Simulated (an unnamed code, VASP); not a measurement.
# Cross-check of CaF2 (Fluorite) between VASP and the unnamed code, part 2 of 2

Wanted: the spread between two codes on one cell, functional and k mesh. The cell is taken from a series of VASP runs on this material, whose earlier steps may have relaxed, scaled or displaced it; both programs get it as it stands.

VASP 6.6.1 and the unnamed code.

So far: The structure; VASP: zone-centre phonons, PBE with D3(BJ).

## 3. The unnamed code: zone-centre phonons, PBE with D3(BJ)

Level of this step: the unnamed code beside VASP: Kohn-Sham DFT, plane waves, PBE with D3(BJ) (unnamed code).

The unnamed code runs on its default PAW (the set named soft_2) files.

The same cell, functional, mesh and smearing now go to the unnamed code, which takes its cutoff from its data sets.

File input.yaml:

```yaml
crystal:
  lattice:
    - [0.0, 2.7369642867, 2.7369642867]
    - [2.7369642867, 0.0, 2.7369642867]
    - [2.7369642867, 2.7369642867, 0.0]
  atoms:
    - { symbol: Ca, position: [0.0, 0.0, 0.0] }
    - { symbol: F, position: [0.25, 0.25, 0.25] }
    - { symbol: F, position: [0.75, 0.75, 0.75] }
hamiltonian:
  xc: pbe
  pseudopotentials: { kind: paw }
  dispersion: d3bj
kpoints:
  mp_grid: { grid: [8, 8, 8] }
scf:
  occupations: { method: gaussian, width: 0.05 }
phonons:
  method: dfpt
  qpoints: [[0, 0, 0]]
```

Started as:

```sh
dft run input.yaml --threads 4 --pin off --max-ram 9216MiB --backend cpu --events-out ev --progress --plain --runs-dir out
```

Numbers of over 12 decimals in the logs are rounded to 6 here.

What it wrote:

```text
zone centre: on kpoints.mp_grid the ground state, and the responses unless they are solved on pairs of k-points, stand on 59 of the mesh's 512 k-points, reduced under 8 symmetry operations, with k and −k counted as one. Each operation leaves every solved displacement unchanged or reverses it
Engine: dft, aarch64-unknown-linux-gnu
Pseudopotentials: kind: paw
Pseudopotential: Ca, paw, valence charge 10, recommended cutoff 420 eV (normal), Ca.paw
Pseudopotential: F, paw, valence charge 7, recommended cutoff 420 eV (normal), F.paw
Functional definition: PBE
  parameter kappa = 0.804
  parameter beta = 0.066725
  exchange = pbe_x(kappa = kappa, mu = beta*pi^2/3)
  correlation = pbe_c(beta = beta)
Crystal: 3 atoms, lattice volume = 41.005 Å³
Basis set: ecut = 420 eV, 821 PW (Γ), exchange–correlation on 54×54×54 points (8 copies of the dense FFT grid, shifted against one another)
Bands: 16, of which v1, the nominal top of the filled ones, is band 12 counted from 1 (11 counted from 0)
Symmetry: 48 space group operations
k-points: 59 of 512 (irreducible under 8 space group operations, time reversal used)
Non-local potential: Ca, projectors of the file, l = 0: 3, l = 1: 2, l = 2: 2
Non-local potential: F, projectors of the file, l = 0: 2, l = 1: 2, l = 2: 1
PAW form: soft (Blöchl's): semilocal exchange-correlation on the pseudo side does not see the compensation charge
PAW one-centre angular grid: Ca, 110 points (default); XC on 64 Gauss nodes
PAW one-centre angular grid: F, 110 points (default); XC on 64 Gauss nodes
Initial density: superposition of atomic densities (neutral atoms: chi_scale 0, normalization atom), corrected by the library's trained network
Initial wavefunctions: pseudopotential atomic-orbital guess
Functional: x = pbe(κ = 0.804, μ = 0.219515), c = pbe(β = 0.066725)
SCF iter   1: F=—  HF=-3440.272820 eV  |F-HF|=—  |Δ(HF+E_count)|=         —  Δρ=8.86e-4  dr2=2.04e-4  ethr=1.77e-3  ⟨swp⟩=6.8  Hψ=5831  notcnv=0
preconditioner: auto → none  [insulator: Δε(μ)=7.266 eV  Ē_g=18.390 eV  σ=0.050 eV  W_gap=1.00  n_scr=14 (ndim 8)  ℏωp=27.2 eV  f_vac=0.121  D(μ)=0.00/eV (n_scr^D=0)  ε∞_Penn≈3.2]
SCF iter   2: F=—  HF=-3440.273246 eV  |F-HF|=—  |Δ(HF+E_count)|=   4.26e-4  Δρ=1.15e-3  dr2=3.98e-4  ethr=8.52e-7  ⟨swp⟩=2.2  Hψ=2140  notcnv=0
SCF iter   3: F=—  HF=-3440.273173 eV  |F-HF|=—  |Δ(HF+E_count)|=   7.27e-5  Δρ=4.00e-4  dr2=5.35e-5  ethr=8.52e-7  ⟨swp⟩=2.0  Hψ=1298  notcnv=0
SCF iter   4: F=—  HF=-3440.273207 eV  |F-HF|=—  |Δ(HF+E_count)|=   3.37e-5  Δρ=7.18e-5  dr2=1.31e-6  ethr=2.23e-7  ⟨swp⟩=2.1  Hψ=1329  notcnv=0
SCF iter   5: F=—  HF=-3440.273213 eV  |F-HF|=—  |Δ(HF+E_count)|=   5.50e-6  Δρ=2.21e-5  dr2=1.46e-7  ethr=5.45e-9  ⟨swp⟩=2.2  Hψ=1605  notcnv=0
SCF iter   6: F=—  HF=-3440.273213 eV  |F-HF|=—  |Δ(HF+E_count)|=   2.77e-8  Δρ=8.65e-6  dr2=2.62e-8  ethr=6.10e-10  ⟨swp⟩=2.3  Hψ=1235  notcnv=0
SCF iter   7: F=—  HF=-3440.273213 eV  |F-HF|=—  |Δ(HF+E_count)|=   6.14e-9  Δρ=3.20e-6  dr2=3.88e-9  ethr=1.09e-10  ⟨swp⟩=2.1  Hψ=1181  notcnv=0
SCF iter   8: F=—  HF=-3440.273213 eV  |F-HF|=—  |Δ(HF+E_count)|=   1.08e-9  Δρ=1.22e-6  dr2=5.77e-10  ethr=1.62e-11  ⟨swp⟩=2.4  Hψ=1220  notcnv=0
SCF iter   9: F=—  HF=-3440.273213 eV  |F-HF|=—  |Δ(HF+E_count)|=  1.71e-10  Δρ=3.76e-7  dr2=5.52e-11  ethr=2.40e-12  ⟨swp⟩=2.2  Hψ=1304  notcnv=0
SCF iter  10: F=-3440.273213 eV  HF=-3440.273213 eV  |F-HF|=4.55e-13  |Δ(HF+E_count)|=  1.82e-11  Δρ=7.80e-9  dr2=1.67e-14  ethr=1.00e-12  ⟨swp⟩=5.4  Hψ=3968  notcnv=0
SCF 1 converged in 10 iterations: F = -3440.273213 eV  dr2 = 1.67e-14
  greatest PAW one-centre occupation: 0.995 electrons in one spin orbital (limit 2), on the Ca atom at site 0 (counted from 0), in its partial waves of l = 0
DFPT response loops at Γ: preconditioner auto → none (the input reference at scf.mixing.eps_inf says where Resta's filter doesn't serve); β = 0.50; Broyden in place of MSR1
SCF converged after 10 iterations
Free energy (F): -3440.273213 eV
Harris-Foulkes:  -3440.273213 eV  (|F-HF|=4.55e-13)
Internal energy: -3440.273213 eV  (E = F + TS)
E sigma→0 (E₀):  -3440.273213 eV
Fermi energy:    6.894660 eV
--- Per-component energies (eV) ---
  E_band       = -188.077929
  E_kinetic    = 693.784845
  E_local      = -1794.022375  (includes V_loc(G=0)·N_el)
  E_nonlocal   = 210.103620
  E_hartree    = 638.714562
  E_xc         = -299.000986
  E_vxc        = -378.544542  (∫ρ·V_xc dr)
  E_paw        = -1259.559370  (= ΣΔE_a)
  E_vpaw       = -196.832695  (= ΣTr[D̂ρ^β])
  E_aug_tail   = 0.004098  (compensation charges beyond the density's cutoff)
  E_ewald      = -1629.830942
  E_disp       = -0.466665  (pairwise vdW)
  E_smearing   = -0.000000  (= −TS)
  E_closure    = 0.000000  (closes the sum)
  Σ components = -3440.273213   (vs F -3440.273213, Δ=0.00e0)
--- Band table (eV; the first three rows and the last of 59) ---
  k-point 0: bands = [... 8 lower, 1.1803, 3.0102, 3.0102, 3.0102, 10.5253, 12.4086, 12.4086, 14.4368]
  k-point 1: bands = [... 8 lower, 1.3055, 2.8309, 2.9387, 2.9387, 10.9231, 12.4404, 12.4404, 14.2898]
  k-point 2: bands = [... 8 lower, 1.6006, 2.4562, 2.7586, 2.7586, 11.8247, 12.5162, 12.5162, 14.0563]
  k-point 58: bands = [... 8 lower, 2.2305, 2.2305, 2.9894, 3.1745, 11.6915, 12.9788, 13.1589, 13.1589]
--- Phonons (Γ-DFPT): 2 representative perturbations + reference, on 59 of 512 k-points (Σ response iterations 8) ---
  k mesh reduced under 8 symmetry operations, with k and −k counted as one. Each operation leaves every solved displacement unchanged or reverses it
  ASR residual: 1.446e-5 → 0.000e0 eV/Å²; symmetrization residual: 3.422e-7 eV/Å²
  pairwise dispersion correction: d3bj (s6 = 1.0, s8 = 0.7875, a1 = 0.4289, a2_bohr = 4.4407), with the weights of each atom's references fixed at the reference crystal's, and the forces and stress that the weights' published response gives there kept as a pressure on the atom's counted neighbours (hamiltonian.dispersion)
  ASR residual per site (eV/Å²): 1.45e-5 4.50e-6 4.50e-6
  Γ frequencies (cm⁻¹): 0.00 0.00 0.00 241.25 241.25 241.25 315.58 315.58 315.58
  non-analytic LO–TO correction: not included (Born effective charges unavailable; polar crystals: no LO–TO splitting at Γ)
--- Phonons (arbitrary-q DFPT): 1 explicit q-point ---
  q = [0, 0, 0] (of the zone-centre solve; hermiticity 1.51e-7, symmetrization 4.06e-14): -0.00 -0.00 -0.00 241.25 241.25 241.25 315.58 315.58 315.58
  sum rule: each row above includes the acoustic sum rule's correction from the zone centre's row sums; it moved no ω² by more than (0.31 cm⁻¹)²
```

Run time: 2.7 s. Hardware: 4 threads of Arm Neoverse V2, shared host; peak memory 0.42 GiB; 9.7 s of CPU time.

## 4. Differences

Known differences besides the potentials themselves: the cutoff is 420 eV in the unnamed code and 520 eV in VASP; VASP leaves aspherical gradient terms in its spheres out (LASPH is not set), the unnamed code keeps them; the unnamed code takes the dispersion share of the force constants at frozen C6 weights, VASP differentiates the full forces; VASP uses finite displacements, the unnamed code perturbation theory. Total energies have different zeros and are not compared.

Both answers:

| quantity | unnamed code | VASP | difference |
| --- | --- | --- | --- |
| optical mode 1 to 3 (cm⁻¹) | 241.2 | 248.4 | -2.86 % |
| optical mode 4 to 6 (cm⁻¹) | 315.6 | 318.0 | -0.75 % |

Modes are paired by rising frequency and degeneracy, not by their patterns, so a pair may still set unlike modes beside each other.

## 5. What the set-up changes

Further runs change the set-up of one program: the unnamed code's method, potentials or start, or VASP's data sets, cutoff or form of LDA. The table gives the unnamed code less VASP for each quantity, since a change that brings one quantity closer may part another.

| run | optical mode 1 to 3 (%) | optical mode 4 to 6 (%) |
| --- | --- | --- |
| as above | -2.9 | -0.75 |
| unnamed code's all-electron LAPW method | -2.9 | -0.85 |

The further unnamed-code run took 14 s on 4 threads of Arm Neoverse V2, shared host.

## 6. Summary of results

```
r.m.s. difference of the optical zone-centre modes, each program's sorted by frequency (zone-centre phonons, PBE with D3(BJ)) : 5.3 cm⁻¹
difference in optical mode 1 to 3 (zone-centre phonons, PBE with D3(BJ))                                                      : -2.9 %
```

The r.m.s. difference of the optical zone-centre modes, each program's sorted by frequency is 5.3 cm⁻¹ (zone-centre phonons, PBE with D3(BJ)). Among the rows given in per cent, the largest difference of the zone-centre phonons, PBE with D3(BJ) pair is in optical mode 1 to 3, -2.9 %. For zone-centre phonons, PBE with D3(BJ), no further run moves any of the tabulated differences by more than a quarter of its size. How closely two codes agree says nothing of how well the functional describes the real material.

[Lines on the potential files, build, host, timing and source positions are cut from VASP's logs without a mark.]

[Logs are printed without paths, hosts, clocks, repeated set-up lines and the standing remarks that a program may print on its own settings, such as how far it seeks lower states.]

[Hosts, paths, dates, database ids (printed as entryN), source tags and the programs' standing remarks are cut or masked in the printed files.]
